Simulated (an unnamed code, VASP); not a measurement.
# HfS2 in two plane-wave programs, part 2 of 2

One calculation is typed for both programs; each brings its own data sets. How far apart do they land? The cell is taken from a series of runs on this material, whose earlier steps may have relaxed, scaled, displaced or heated it; both programs get it as it stands.

VASP 6.6.1 and the unnamed code.

So far: Set-up; VASP: zone-centre phonons, PBE with D3(BJ).

### 3. The unnamed code: zone-centre phonons, PBE with D3(BJ)

Level of this step: the unnamed code beside VASP: Kohn-Sham DFT, plane waves, PBE with D3(BJ) (unnamed code).

The unnamed code runs on its PAW soft_1 files.

The same cell, functional and mesh now go to the unnamed code, which takes its cutoff from its data sets.

File input.yaml:

```yaml
crystal:
  lattice:
    - [3.606195436, 0.0, 0.0]
    - [-1.803097718, 3.1230568586, 0.0]
    - [0.0, 0.0, 5.7688513422]
  atoms:
    - { symbol: Hf, position: [0.0, 0.0, 0.0] }
    - { symbol: S, position: [0.6666666667, 0.3333333333, 0.7475678049] }
    - { symbol: S, position: [0.3333333333, 0.6666666667, 0.2524321951] }
kpoints:
  mp_grid: { grid: [9, 9, 4] }
hamiltonian:
  xc: pbe
  dispersion: d3bj
  pseudopotentials: { kind: paw, paw: { folder: soft_1 } }
scf:
  occupations: { method: fixed }
output:
  eigenvalues: true
phonons:
  method: dfpt
  dielectric: true
  rigid_motions: translations
```

Started as:

```console
$ dft run input.yaml --threads 8 --pin off --max-ram 16384MiB --backend cpu --events-out ev --progress --plain --runs-dir out
```

Numbers of over 12 decimals in the logs are rounded to 6 here.

Output:

```text
Engine: dft, aarch64-unknown-linux-gnu
Pseudopotentials: kind: paw
Pseudopotential: Hf, paw, valence charge 26, recommended cutoff 420 eV (normal), soft_1/Hf.paw
Pseudopotential: S, paw, valence charge 6, recommended cutoff 420 eV (normal), soft_1/S.paw
Functional definition: PBE
  parameter kappa = 0.804
  parameter beta = 0.066725
  exchange = pbe_x(kappa = kappa, mu = beta*pi^2/3)
  correlation = pbe_c(beta = beta)
Crystal: 3 atoms, lattice volume = 64.971 Å³
Basis set: ecut = 420 eV, 1243 PW (Γ), exchange–correlation on 50×50×80 points (8 copies of the dense FFT grid, shifted against one another)
Bands: 23, of which v1, the nominal top of the filled ones, is band 19 counted from 1 (18 counted from 0)
Symmetry: 12 space group operations
k-points: 95 of 324 (irreducible under 2 space group operations, time reversal used)
Non-local potential: Hf, projectors of the file, l = 0: 3, l = 1: 2, l = 2: 2, l = 3: 3
Non-local potential: S, projectors of the file, l = 0: 2, l = 1: 2, l = 2: 1
PAW form: soft (Blöchl's): semilocal exchange-correlation on the pseudo side does not see the compensation charge
PAW one-centre angular grid: Hf, 590 points (default); XC on 64 Gauss nodes
PAW one-centre angular grid: S, 110 points (default); XC on 64 Gauss nodes
Initial density: superposition of atomic densities (chi_scale 0.1, normalization cell, long waves kept (reshape's long-wave potential 0.06 eV rms))
Initial wavefunctions: pseudopotential atomic-orbital guess
Functional: x = pbe(κ = 0.804, μ = 0.219515), c = pbe(β = 0.066725)
SCF iter   1: F=—  HF=-17533.579595 eV  |F-HF|=—  |Δ(HF+E_count)|=         —  Δρ=6.15e-2  dr2=7.29e0  ethr=3.10e-3  ⟨swp⟩=4.7  Hψ=8602  notcnv=0  defer=175
preconditioner: auto → Resta (q_TF=auto, 2.495 Å⁻¹)  ε∞=5.1  [insulator: Δε(μ)=0.303 eV  Ē_g=12.391 eV  n_scr=22 (ndim 8)  ℏωp=25.2 eV  f_vac=0.015  ε∞_Penn≈5.1]
SCF iter   2: F=—  HF=-17532.200641 eV  |F-HF|=—  |Δ(HF+E_count)|=    1.38e0  Δρ=2.44e-2  dr2=6.41e-1  ethr=3.10e-3  ⟨swp⟩=3.1  Hψ=4858  notcnv=0  defer=167
SCF iter   3: F=—  HF=-17532.029523 eV  |F-HF|=—  |Δ(HF+E_count)|=   1.71e-1  Δρ=1.21e-2  dr2=1.36e-1  ethr=1.69e-3  ⟨swp⟩=2.0  Hψ=3802  notcnv=0  defer=181
SCF iter   4: F=—  HF=-17532.003273 eV  |F-HF|=—  |Δ(HF+E_count)|=   2.63e-2  Δρ=5.79e-3  dr2=2.19e-2  ethr=3.57e-4  ⟨swp⟩=2.0  Hψ=4190  notcnv=0  defer=181
SCF iter   5: F=—  HF=-17532.004674 eV  |F-HF|=—  |Δ(HF+E_count)|=   1.40e-3  Δρ=1.94e-3  dr2=2.54e-3  ethr=5.77e-5  ⟨swp⟩=2.0  Hψ=3767  notcnv=0  defer=187
SCF iter   6: F=—  HF=-17532.006113 eV  |F-HF|=—  |Δ(HF+E_count)|=   1.44e-3  Δρ=4.44e-4  dr2=1.57e-4  ethr=6.69e-6  ⟨swp⟩=2.0  Hψ=3803  notcnv=0  defer=187
SCF iter   7: F=—  HF=-17532.006387 eV  |F-HF|=—  |Δ(HF+E_count)|=   2.73e-4  Δρ=1.19e-4  dr2=1.73e-5  ethr=4.12e-7  ⟨swp⟩=2.0  Hψ=4032  notcnv=0  defer=147
SCF iter   8: F=—  HF=-17532.006416 eV  |F-HF|=—  |Δ(HF+E_count)|=   2.92e-5  Δρ=3.03e-5  dr2=6.39e-7  ethr=4.55e-8  ⟨swp⟩=2.0  Hψ=3611  notcnv=0  defer=92
SCF iter   9: F=—  HF=-17532.006418 eV  |F-HF|=—  |Δ(HF+E_count)|=   2.18e-6  Δρ=9.01e-6  dr2=7.23e-8  ethr=1.68e-9  ⟨swp⟩=2.1  Hψ=3988  notcnv=0  defer=25
SCF iter  10: F=—  HF=-17532.006418 eV  |F-HF|=—  |Δ(HF+E_count)|=   1.64e-7  Δρ=2.61e-6  dr2=7.45e-9  ethr=1.90e-10  ⟨swp⟩=2.0  Hψ=3620  notcnv=0  defer=25
SCF iter  11: F=—  HF=-17532.006418 eV  |F-HF|=—  |Δ(HF+E_count)|=   6.54e-9  Δρ=1.15e-6  dr2=1.80e-9  ethr=1.96e-11  ⟨swp⟩=2.0  Hψ=3626  notcnv=0  defer=26
SCF iter  12: F=-17532.006418 eV  HF=-17532.006418 eV  |F-HF|=3.64e-12  |Δ(HF+E_count)|=  3.02e-10  Δρ=2.81e-7  dr2=6.98e-11  ethr=1.00e-12  ⟨swp⟩=10.4  Hψ=16472  notcnv=0
SCF 1 converged in 12 iterations: F = -17532.006418 eV  dr2 = 6.98e-11
  greatest PAW one-centre occupation: 0.999 electrons in one spin orbital (limit 2), on the Hf atom at site 0 (counted from 0), in its partial waves of l = 0
NSCF: frozen V_eff on 4 k-points
DFPT response loops at Γ: preconditioner auto → Resta (q_TF=auto, 2.495 Å⁻¹)  ε∞=8.2 (no band partly filled); β = 1.00, the filter's whole step (`scf.mixing.beta` (0.50) is not read by the response loops at its default; to damp them type it under 1.00, their step now; it binds the ground state too); Broyden in place of MSR1
── the response to a field inside a basis, on 12×12×6 k-points: an SCF that follows is theirs, and a resumed run solves both again ──
Bands: 20, of which v1, the nominal top of the filled ones, is band 19 counted from 1 (18 counted from 0)
k-points: 234 of 864 (irreducible under 4 space group operations)
Initial density: handed on by an earlier stage of this run
Initial wavefunctions: pseudopotential atomic-orbital guess (no wavefunctions were taken with the density)
Eigensolver: Dense (234 Hₖ)
SCF iter   1: F=—  HF=-17532.002970 eV  |F-HF|=—  |Δ(HF+E_count)|=         —  Δρ=1.18e-4  dr2=4.74e-6  ethr=1.00e-1
preconditioner: auto → Resta (q_TF=auto, 2.495 Å⁻¹)  ε∞=7.3  [insulator: Δε(μ)=0.985 eV  Ē_g=10.025 eV  n_scr=22 (ndim 8)  ℏωp=25.2 eV  f_vac=0.046  ε∞_Penn≈7.3]
SCF iter   2: F=—  HF=-17532.002969 eV  |F-HF|=—  |Δ(HF+E_count)|=   1.25e-6  Δρ=7.43e-5  dr2=2.11e-6  ethr=1.25e-8
SCF iter   3: F=—  HF=-17532.002969 eV  |F-HF|=—  |Δ(HF+E_count)|=   2.29e-7  Δρ=3.41e-5  dr2=2.40e-7  ethr=5.56e-9
SCF iter   4: F=-17532.002969 eV  HF=-17532.002969 eV  |F-HF|=1.21e-8  |Δ(HF+E_count)|=   1.42e-7  Δρ=9.42e-6  dr2=2.57e-8  ethr=6.32e-10
SCF 1 converged in 4 iterations: F = -17532.002969 eV  dr2 = 2.57e-8
DFPT response loops at Γ: preconditioner auto → Resta (q_TF=auto, 2.495 Å⁻¹)  ε∞=7.8 (no band partly filled); β = 1.00, the filter's whole step (`scf.mixing.beta` (0.50) is not read by the response loops at its default; to damp them type it under 1.00, their step now; it binds the ground state too); Broyden in place of MSR1
WARN: field response: ε∞ stands inside a basis, on 12×12×6 points; the force constants stand on the 9×9×4 k-mesh, whose period is 11.64 times the interband length at k = (0.0000, 0.0000, 0.0000), direct gap 1.851 eV, under 14: take them and everything formed from them as unconverged, and compare with a denser kpoints.mp_grid
SCF converged after 12 iterations
Free energy (F): -17532.006418 eV
Harris-Foulkes:  -17532.006418 eV  (|F-HF|=3.64e-12)
Internal energy: -17532.006418 eV  (E = F + TS)
E sigma→0 (E₀):  -17532.006418 eV
Fermi energy:    9.059115 eV
--- Per-component energies (eV) ---
  E_band       = -213.698160
  E_kinetic    = 617.060516
  E_local      = -9290.065151  (includes V_loc(G=0)·N_el)
  E_nonlocal   = 130.111976
  E_hartree    = 4414.153249
  E_xc         = -444.273780
  E_vxc        = -420.084131  (∫ρ·V_xc dr)
  E_paw        = -8914.903412  (= ΣΔE_a)
  E_vpaw       = -79.028630  (= ΣTr[D̂ρ^β])
  E_aug_tail   = 0.000081  (compensation charges beyond the density's cutoff)
  E_ewald      = -4043.067647
  E_disp       = -1.022250  (pairwise vdW)
  E_smearing   = -0.000000  (= −TS)
  E_closure    = -0.000000  (closes the sum)
  Σ components = -17532.006418   (vs F -17532.006418, Δ=0.00e0)
--- Band table (eV; the first three rows and the last of 95) ---
  k-point 0: bands = [... 15 lower, 6.1513, 8.8822, 8.8822, 9.0591, 10.9097, 10.9097, 11.4626, 14.2177]
  k-point 1: bands = [... 15 lower, 6.1783, 8.0777, 8.7912, 8.7912, 10.8816, 10.8816, 11.6821, 14.4745]
  k-point 2: bands = [... 15 lower, 6.2065, 6.9578, 8.7026, 8.7026, 10.8532, 10.8532, 11.7678, 14.7628]
  k-point 94: bands = [... 15 lower, 6.4130, 6.6534, 6.9595, 7.7601, 11.4177, 11.5029, 13.0636, 14.2752]
--- Phonons (Γ-DFPT): 4 representative perturbations + reference, on 95 of 324 k-points (Σ response iterations 16) ---
  k mesh reduced under 2 symmetry operations, with k and −k counted as one. Each operation leaves every solved perturbation unchanged. A smaller set is not considered because the run solves the response to a homogeneous field
  ASR residual: 1.138e-4 → 0.000e0 eV/Å²; symmetrization residual: 8.003e-5 eV/Å²
  pairwise dispersion correction: d3bj (s6 = 1.0, s8 = 0.7875, a1 = 0.4289, a2_bohr = 4.4407), with the weights of each atom's references fixed at the reference crystal's, and the forces and stress that the weights' published response gives there kept as a pressure on the atom's counted neighbours (hamiltonian.dispersion)
  ASR residual per site (eV/Å²): 1.14e-4 7.39e-5 7.39e-5
  Γ frequencies (cm⁻¹): 0.00 0.00 0.00 150.38 150.38 257.19 257.19 304.40 330.98
  ε∞ (high-frequency dielectric tensor):
       10.651817     0.000000     0.000000
        0.000000    10.651817     0.000000
        0.000000     0.000000     5.788979
  ε⁰ (static dielectric tensor: ions relaxed, cell fixed):
       42.483056     0.000000     0.000000
        0.000000    42.483056     0.000000
        0.000000     0.000000     6.476357
  ε⁰ − ε∞ (ionic part):
       31.831239     0.000000     0.000000
        0.000000    31.831239     0.000000
        0.000000     0.000000     0.687378
  softest optical mode at Γ: 150.38 cm⁻¹; the repairs (sum rule, projections) moved no ω² at Γ by more than (2.60 cm⁻¹)²
  Born effective charges Z* (e; rows j = field, columns β = displacement):
    site 0:
         6.69603   -0.00000    0.00000
        -0.00000    6.69603    0.00000
         0.00000    0.00000    1.99174
    site 1:
        -3.34801    0.00000    0.00000
         0.00000   -3.34801   -0.00000
        -0.00000   -0.00000   -0.99587
    site 2:
        -3.34801    0.00000    0.00000
         0.00000   -3.34801   -0.00000
        -0.00000   -0.00000   -0.99587
  Z* charge neutrality: 3.499e-3 e pre-enforcement
  solved inside a basis spanned on kpoints, on 12×12×6 k-points, its susceptibility summed on 14×14×8: ε∞ is read to err by 5.5e-2, Z* by 5.3e-2 e (field_mesh: kpoints solves on kpoints); Z* is corrected for what the basis lacks
  optical modes at Γ without the LO–TO term, one row a degenerate level:
      ω (cm⁻¹)  modes    IR ((D/Å)²/amu)
        150.38      2            43.8561
        257.19      2             0.0000
        304.40      1             1.9401
        330.98      1             0.0000
  optical modes at Γ + LO–TO along q̂ = [1.0000, 0.0000, 0.0000]:
      ω (cm⁻¹)  modes    IR ((D/Å)²/amu)
        150.38      1            21.9281
        257.19      2             0.0000
[...]
optical modes at Γ + LO–TO along q̂ = [0.0000, 1.0000, 0.0000]:
      ω (cm⁻¹)  modes    IR ((D/Å)²/amu)
[...]
257.19      2             0.0000
        300.32      1            21.9281
        304.40      1             1.9401
        330.98      1             0.0000
  optical modes at Γ + LO–TO along q̂ = [0.0000, 0.0000, 1.0000]:
      ω (cm⁻¹)  modes    IR ((D/Å)²/amu)
        150.38      2            43.8561
        257.19      2             0.0000
        321.96      1             1.9401
        330.98      1             0.0000
```

Run time: 44 s. Hardware: 8 threads of Arm Neoverse V1, shared host; peak memory 1.3 GiB.

Reading the cycles: dr2 is the Hartree energy of the density residual (eV), the measure of convergence; HF is the Harris–Foulkes estimate of the energy, which meets the free energy F at convergence.

### 4. Differences

Known differences besides the potentials themselves: fixed occupations in the unnamed code, narrow Gaussian smearing in VASP; the data sets hold 38 valence electrons in the unnamed code (on its PAW soft_1 files) and 22 in VASP; the cutoff is 420 eV in the unnamed code and 500 eV in VASP; the unnamed code takes the dispersion share of the force constants at frozen C6 weights, VASP differentiates the full forces; VASP uses finite displacements, the unnamed code perturbation theory. Total energies have different zeros and are not compared.

Both answers:

| quantity | unnamed code | VASP | difference |
| --- | --- | --- | --- |
| optical mode 1 to 2 (cm⁻¹) | 150.4 | 148.3 | +1.42 % |
| optical mode 3 to 4 (cm⁻¹) | 257.2 | 256.3 | +0.35 % |
| optical mode 5 (cm⁻¹) | 304.4 | 304.7 | -0.11 % |
| optical mode 6 (cm⁻¹) | 331.0 | 331.0 | -0.01 % |

Modes are paired by rising frequency, not by their patterns, so a pair may set unlike modes beside each other; they are those without the splitting of longitudinal modes.

### 5. Results

| Item | Value |
| --- | --- |
| r.m.s. difference of the optical zone-centre modes, each program's sorted by frequency (zone-centre phonons, PBE with D3(BJ)) | 1.3 cm⁻¹ |
| difference in optical mode 1 to 2 (zone-centre phonons, PBE with D3(BJ)) | +1.4 % |

The r.m.s. difference of the optical zone-centre modes, each program's sorted by frequency is 1.3 cm⁻¹ (zone-centre phonons, PBE with D3(BJ)). The data sets hold unlike numbers of valence electrons (38 in the unnamed code and 22 in VASP), so part of the differences may come from the potentials. Among the rows given in per cent, the largest difference of the zone-centre phonons, PBE with D3(BJ) pair is in optical mode 1 to 2, +1.4 %. Such differences can come from data sets, numerical settings and the points named under the comparisons, not from the functional's error against experiment.

[Lines on the potential files, build, host, timing and source positions are cut from VASP's logs without a mark.]

[Logs are printed without paths, hosts, clocks, repeated set-up lines and the standing remarks that a program may print on its own settings, such as how far it seeks lower states.]

[Hosts, paths, dates, database ids (printed as entryN), source tags and the programs' standing remarks are cut or masked in the printed files.]

[VASP runs that did not converge can be left out without a line of their own.]
